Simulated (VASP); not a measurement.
# FeB4 (Pnnm) in VASP: further runs, part 2 of 2

VASP 6.6.1. The steps go on from the part before.

### Step 3. Single point, PBE

File INCAR:

```
  PREC = Accurate
  ENCUT = 520
  EDIFF = 1E-7
  ISMEAR = 0
  SIGMA = 0.1
  LREAL = F
  LASPH = T
  NELM = 100
  ALGO = Fast
  ISIF = 2
  LWAVE = F
  LCHARG = T
  GGA = PE
  LELF = T
  LVHAR = T
  NBANDS = 31
```

File KPOINTS:

```
Automatic mesh
0
Gamma
  8 8 12
```

File POSCAR:

```
FeB4
1.0
    4.5187340168      0.0000000000      0.0000000000
    0.0000000000      5.2789548118      0.0000000000
    0.0000000000      0.0000000000      3.0055319415
Fe B
2 8
Direct
    0.0000000000      0.0000000000      0.0000000000
    0.5000000000      0.5000000000      0.5000000000
    0.2490645758      0.3128547325      0.0000000000
    0.7509354242      0.6871452675      0.0000000000
    0.7490645758      0.1871452675      0.5000000000
    0.2509354242      0.8128547325      0.5000000000
    0.3389137812      0.1269040941      0.5000000000
    0.6610862188      0.8730959059      0.5000000000
    0.8389137812      0.3730959059      0.0000000000
    0.1610862188      0.6269040941      0.0000000000
```

Potentials or basis: VASP PAW PBE potentials, release 64 (Fe, B).

On the command line:

```bash
cat potpaw_PBE.64/Fe/POTCAR potpaw_PBE.64/B/POTCAR > POTCAR
mpirun -np 1 vasp_std > vasp.out
```

OUTCAR:

```text
PREC = Accurate
   ENCUT = 520
   EDIFF = 1E-7
   ISMEAR = 0
   LREAL = F
   LASPH = T
   NELM = 100
   ISIF = 2
   GGA = PE

 ion  position               nearest neighbor table
   1  0.000  0.000  0.000-   3 2.00   4 2.00   9 2.10  10 2.10   5 2.13   6 2.13   5 2.13   6 2.13
                             7 2.25   8 2.25   7 2.25   8 2.25
   2  0.500  0.500  0.500-   5 2.00   6 2.00   7 2.10   8 2.10   3 2.13   4 2.13   3 2.13   4 2.13
                             9 2.25  10 2.25   9 2.25  10 2.25
   3  0.249  0.313  0.000-  10 1.70   7 1.84   7 1.84   9 1.88   1 2.00   2 2.13   2 2.13
   4  0.751  0.687  0.000-   9 1.70   8 1.84   8 1.84  10 1.88   1 2.00   2 2.13   2 2.13
   5  0.749  0.187  0.500-   8 1.70   9 1.84   9 1.84   7 1.88   2 2.00   1 2.13   1 2.13
   6  0.251  0.813  0.500-   7 1.70  10 1.84  10 1.84   8 1.88   2 2.00   1 2.13   1 2.13
   7  0.339  0.127  0.500-   6 1.70   3 1.84   3 1.84   5 1.88   8 1.98   2 2.10   1 2.25   1 2.25

   8  0.661  0.873  0.500-   5 1.70   4 1.84   4 1.84   6 1.88   7 1.98   2 2.10   1 2.25   1 2.25

   9  0.839  0.373  0.000-   4 1.70   5 1.84   5 1.84   3 1.88  10 1.98   1 2.10   2 2.25   2 2.25

  10  0.161  0.627  0.000-   3 1.70   6 1.84   6 1.84   4 1.88   9 1.98   1 2.10   2 2.25   2 2.25

  LATTYP: Found a simple orthorhombic cell.
 ALAT       =     3.0055319415
 B/A-ratio  =     1.5034722987
 C/A-ratio  =     1.7564128130

  Lattice vectors:

 A1 = (   0.0000000000,   0.0000000000,   3.0055319415)
 A2 = (   4.5187340168,   0.0000000000,   0.0000000000)
 A3 = (   0.0000000000,   5.2789548118,   0.0000000000)

Analysis of symmetry for initial positions (statically):
=====================================================================
 Subroutine PRICEL returns:
 Original cell was already a primitive cell.

 Routine SETGRP: Setting up the symmetry group for a
 simple orthorhombic supercell.

 Subroutine GETGRP returns: Found  8 space group operations
 (whereof  4 operations were pure point group operations)
 out of a pool of  8 trial point group operations.

The static configuration has the point symmetry C_2h.
 The point group associated with its full space group is D_2h.

Analysis of symmetry for dynamics (positions and initial velocities):
=====================================================================
 Subroutine PRICEL returns:
 Original cell was already a primitive cell.

 Routine SETGRP: Setting up the symmetry group for a
 simple orthorhombic supercell.

 Subroutine GETGRP returns: Found  8 space group operations
 (whereof  4 operations were pure point group operations)
 out of a pool of  8 trial point group operations.

The dynamic configuration has the point symmetry C_2h.
 The point group associated with its full space group is D_2h.

 Subroutine INISYM returns: Found  8 space group operations
 (whereof  4 operations are pure point group operations),
 and found     1 'primitive' translations

----------------------------------------------------------------------------------------

                                     Primitive cell

  volume of cell :      71.6945

[... 85 lines left out ...]
 [... further k-points ...]
   k-points           NKPTS =    175   k-points in BZ     NKDIM =    175   number of bands    NBANDS=     31
   number of dos      NEDOS =    301   number of ions     NIONS =     10
   total plane-waves  NPLWV =  34560
   dimension x,y,z NGX =    36 NGY =   40 NGZ =   24
   dimension x,y,z NGXF=    72 NGYF=   80 NGZF=   48
   ions per type =               2   8
   NGX,Y,Z   is equivalent  to a cutoff of  13.24, 12.60, 13.28 a.u.
   NGXF,Y,Z  is equivalent  to a cutoff of  26.49, 25.19, 26.55 a.u.
 SYSTEM =  unknown system
   PREC   = accura    normal or accurate (medium, high low for compatibility)
   ISTART =      0    job   : 0-new  1-cont  2-samecut
   ICHARG =      2    charge: 1-file 2-atom 10-const
   ISPIN  =      1    spin polarized calculation?
   LNONCOLLINEAR =      F non collinear calculations
   LSORBIT =      F    spin-orbit coupling
   LASPH  =      T    aspherical Exc in radial PAW
   ENCUT  =  520.0 eV  38.22 Ry    6.18 a.u.   8.40  9.82  5.59*2*pi/ulx,y,z
   NELM   =    100;   NELMIN=  2; NELMDL= -5     # of ELM steps
   EDIFF  = 0.1E-06   stopping-criterion for ELM
   LREAL  =      F    real-space projection
   EDIFFG = 0.1E-05   stopping-criterion for IOM
   NSW    =      0    number of steps for IOM
   IBRION =     -1    ionic relax: 0-MD 1-quasi-New 2-CG
   NFREE  =      0    steps in history (QN), initial steepest desc. (CG)
   ISIF   =      2    stress and relaxation
   ISYM   =      2    0-nonsym 1-usesym 2-fastsym
   POTIM  = 0.5000    time-step for ionic-motion
   TEBEG  =    0.0;   TEEND  =   0.0 temperature during run
   PSTRESS=    0.0 pullay stress
   NELECT =      40.0000    total number of electrons
   NUPDOWN=      -1.0000    fix difference up-down
   EMIN   =  10.00;   EMAX   =-10.00  energy-range for DOS
   EFERMI =   0.00;   METHOD = LEGACY
   ISMEAR =     0;   SIGMA  =   0.10  broadening in eV -4-tet -1-fermi 0-gaus
   EFERMI_NEDOS =   21; number of points for ismear=-14 and -15
   IALGO  =     68    algorithm
   IMIX   =      4    mixing-type and parameters
     AMIX     =   0.40;   BMIX     =  1.00
     AMIX_MAG =   1.60;   BMIX_MAG =  1.00
  volume/ion in A,a.u.               =       7.17        48.38
  Fermi-wavevector in a.u.,A,eV,Ry     =   1.347719  2.546820 24.712908  1.816348
  Thomas-Fermi vector in A             =   2.475447
   LORBIT       =      0    0 simple, 1 ext, 2 COOP (PROOUT), +10 PAW based schemes
   GGA     = PE    functional components
   LHFCALC =     F    Hartree Fock is set to
   AEXX    =    0.0000 exact exchange contribution
   IVDW    =     0    specifies the selected vdW correction
   LEPSILON=     F    determine dielectric tensor
   LRPA    =     F    only Hartree local field effects (RPA)
 non-spin polarized calculation
 RMM-DIIS sequential band-by-band and
 Gauss-broadening in eV      SIGMA  =   0.10
  energy-cutoff  :      520.00
  volume of cell :       71.69
 maximum number of plane-waves:      1964
 NGX is ok and might be reduce to    36
   NGX = 17   NGY = 19   NGZ = 11

 number of electron      40.0000025 magnetization

 Free energy of the ion-electron system (eV)
  ---------------------------------------------------
  ext. energy  EPLUGINS =         0.00000000
  ---------------------------------------------------
  free energy    TOTEN  =       -71.84739697 eV

  energy without entropy =      -71.82868871  energy(sigma->0) =      -71.83804284

 E-fermi :   8.1329     XC(G=0): -12.7274

 val. band max:        8.1306449708   @ k =   0.2500   0.0000   0.1667
 cond. band min:       8.1413382374   @ k =   0.1250   0.2500   0.0000
 fundamental gap:      0.0106932666
 Fermi energy:         8.1329394847

 k-point     1 :       0.0000    0.0000    0.0000
  band No.  band energies     occupation
      1      -7.5717      2.00000
      2      -3.8410      2.00000
      3      -3.4079      2.00000
      4      -1.7249      2.00000
      5      -0.9823      2.00000
      6       0.0102      2.00000
[... 805 lines left out ...]
     30      14.4895      0.00000
     31      15.9523      0.00000

 [... further k-points ...]

------------------------ aborting loop because EDIFF is reached ----------------------------------------

  FORCE on cell =-STRESS in cart. coord.  units (eV):
  Direction    XX          YY          ZZ          XY          YZ          ZX
  --------------------------------------------------------------------------------------
  -------------------------------------------------------------------------------------
  Total        0.1331351      0.2349614      0.1272814     -0.0000000      0.0000000      0.0000000
  in kB        2.9752060      5.2507454      2.8443919     -0.0000000      0.0000000      0.0000000
  external PRESSURE =       3.6901144 kB  Pullay stress =       0.0000000 kB

 VOLUME and BASIS-vectors are now :
 -----------------------------------------------------------------------------
  energy-cutoff  :      520.00
  volume of cell :       71.69
      direct lattice vectors                 reciprocal lattice vectors
     4.518734017  0.000000000  0.000000000     0.221300921  0.000000000  0.000000000
     0.000000000  5.278954812  0.000000000     0.000000000  0.189431438  0.000000000
     0.000000000  0.000000000  3.005531942     0.000000000  0.000000000  0.332719805

 POSITION                                       TOTAL-FORCE (eV/Angst)
 -----------------------------------------------------------------------------------
      0.00000      0.00000      0.00000         0.000000     -0.000000      0.000000
      2.25937      2.63948      1.50277         0.000000     -0.000000      0.000000
      1.12546      1.65155      0.00000         0.007226      0.003620      0.000000
      3.39328      3.62741      0.00000        -0.007226     -0.003620     -0.000000
      3.38482      0.98793      1.50277         0.007226     -0.003620      0.000000
      1.13391      4.29102      1.50277        -0.007226      0.003620      0.000000
      1.53146      0.66992      1.50277         0.009433     -0.010521      0.000000
      2.98727      4.60903      1.50277        -0.009433      0.010521      0.000000
      3.79083      1.96956      0.00000         0.009433      0.010521      0.000000
      0.72791      3.30940      0.00000        -0.009433     -0.010521     -0.000000
 -----------------------------------------------------------------------------------
    total drift:                                0.000000      0.000000      0.000000

  FREE ENERGIE OF THE ION-ELECTRON SYSTEM (eV)
  ---------------------------------------------------
  free  energy   TOTEN  =       -71.8473969653 eV

  energy  without entropy=      -71.8286887096  energy(sigma->0) =      -71.83804284
```

Run time: 5.8 min. Hardware: 1 thread of Intel Xeon Platinum 8259CL at 2.50GHz (Skylake/Cascade Lake), shared host; peak memory 0.41 GiB.

What came out:

```
Free energy            : -71.8474 eV
Pressure               : 0.4 GPa
Largest force          : 0.014 eV/Å
Band gap on the k mesh : none (metal or under the smearing width)
```

Forces on the atoms (eV/Å):
```
Fe   0.000  0.000  0.000
Fe   0.000  0.000  0.000
B    0.007  0.004  0.000
B   -0.007 -0.004  0.000
B    0.007 -0.004  0.000
B   -0.007  0.004  0.000
B    0.009 -0.011  0.000
B   -0.009  0.011  0.000
B    0.009  0.011  0.000
B   -0.009 -0.011  0.000
```

Spin polarisation is off, so any magnetic state and its effect on volume and gap are missing.

### Step 4. Single point, PBE

This run uses another cell than the first one, of 7.28 Å³/atom, 1.015 times its volume.

File INCAR:

```
ALGO = Normal
EDIFF = 1E-6
ENCUT = 520
GGA = PE
ISIF = 2
ISMEAR = 0
LASPH = True
LCHARG = False
LREAL = False
LWAVE = False
NBANDS = 31
NELM = 100
PREC = Accurate
SIGMA = 0.1
```

File KPOINTS:

```
k-points
0
Gamma
  4 4 6
```

File POSCAR:

```
FeB4
1.0
    4.5786000000      0.0000000000      0.0000000000
    0.0000000000      5.2981000000      0.0000000000
    0.0000000000      0.0000000000      2.9991000000
Fe B
2 8
Direct
    0.0000000000      0.0000000000      0.0000000000
    0.5000000000      0.5000000000      0.5000000000
    0.2487000000      0.3123000000      0.0000000000
    0.7513000000      0.6877000000      0.0000000000
    0.7487000000      0.1877000000      0.5000000000
    0.2513000000      0.8123000000      0.5000000000
    0.3411000000      0.1263000000      0.5000000000
    0.6589000000      0.8737000000      0.5000000000
    0.8411000000      0.3737000000      0.0000000000
    0.1589000000      0.6263000000      0.0000000000
```

On the command line:

```bash
cat potpaw_PBE.64/Fe/POTCAR potpaw_PBE.64/B/POTCAR > POTCAR
mpirun -np 1 vasp_std > vasp.out
```

Wall time 75 s (1 thread of Intel Xeon Platinum 8259CL at 2.50GHz (Skylake/Cascade Lake), shared host); peak memory 0.21 GiB.

Results (log left out):

| Item | Value |
| --- | --- |
| Free energy | -71.8422 eV |
| Pressure | -3.5 GPa |
| Largest force | 0.025 eV/Å |
| Band gap on the k mesh | none (metal or under the smearing width) |

Forces in eV/Å, atoms in the order of the input:
```
Fe   0.000  0.000  0.000
Fe   0.000  0.000  0.000
B   -0.001  0.020  0.000
B    0.001 -0.020  0.000
B   -0.001 -0.020  0.000
B    0.001  0.020  0.000
B   -0.019  0.015  0.000
B    0.019 -0.015  0.000
B   -0.019 -0.015  0.000
B    0.019  0.015  0.000
```

Stress tensor (GPa, compression positive):
```
-5.30  0.00  0.00
 0.00 -3.80  0.00
 0.00  0.00 -1.50
```

Levels at points of the mesh, in eV from the Fermi level:
| k point | band 16 | band 17 | band 18 | band 19 | band 20 | band 21 | band 22 | band 23 | band 24 | band 25 |
| --- | --- | --- | --- | --- | --- | --- | --- | --- | --- | --- |
| (0.00, 0.00, 0.00) | -2.22 | -2.04 | -1.83 | -1.21 | 0.25 | 1.06 | 1.14 | 2.25 | 2.67 | 3.23 |
| (0.50, 0.00, 0.00) | -3.09 | -1.85 | -1.85 | -0.12 | -0.12 | 0.30 | 0.30 | 1.92 | 1.92 | 3.51 |
| (0.00, 0.50, 0.00) | -3.13 | -1.78 | -1.78 | -0.49 | -0.49 | 0.23 | 0.23 | 2.16 | 2.16 | 3.43 |
| (0.50, 0.50, 0.00) | -2.74 | -1.94 | -1.94 | -1.41 | -1.41 | 0.38 | 0.38 | 1.61 | 1.61 | 3.57 |
| (0.00, 0.00, 0.50) | -3.52 | -2.09 | -2.09 | -0.67 | -0.67 | 0.23 | 0.23 | 0.53 | 0.53 | 2.28 |
| (0.50, 0.00, 0.50) | -3.07 | -1.98 | -1.98 | -0.64 | -0.64 | 0.66 | 0.66 | 0.90 | 0.90 | 3.09 |
| (0.00, 0.50, 0.50) | -4.41 | -2.88 | -2.88 | -0.67 | -0.67 | 0.31 | 0.31 | 1.19 | 1.19 | 3.38 |
| (0.50, 0.50, 0.50) | -3.46 | -2.31 | -2.31 | -0.71 | -0.71 | -0.41 | -0.41 | 2.59 | 2.59 | 3.10 |

Spin polarisation is off, so any magnetic state and its effect on volume and gap are missing.
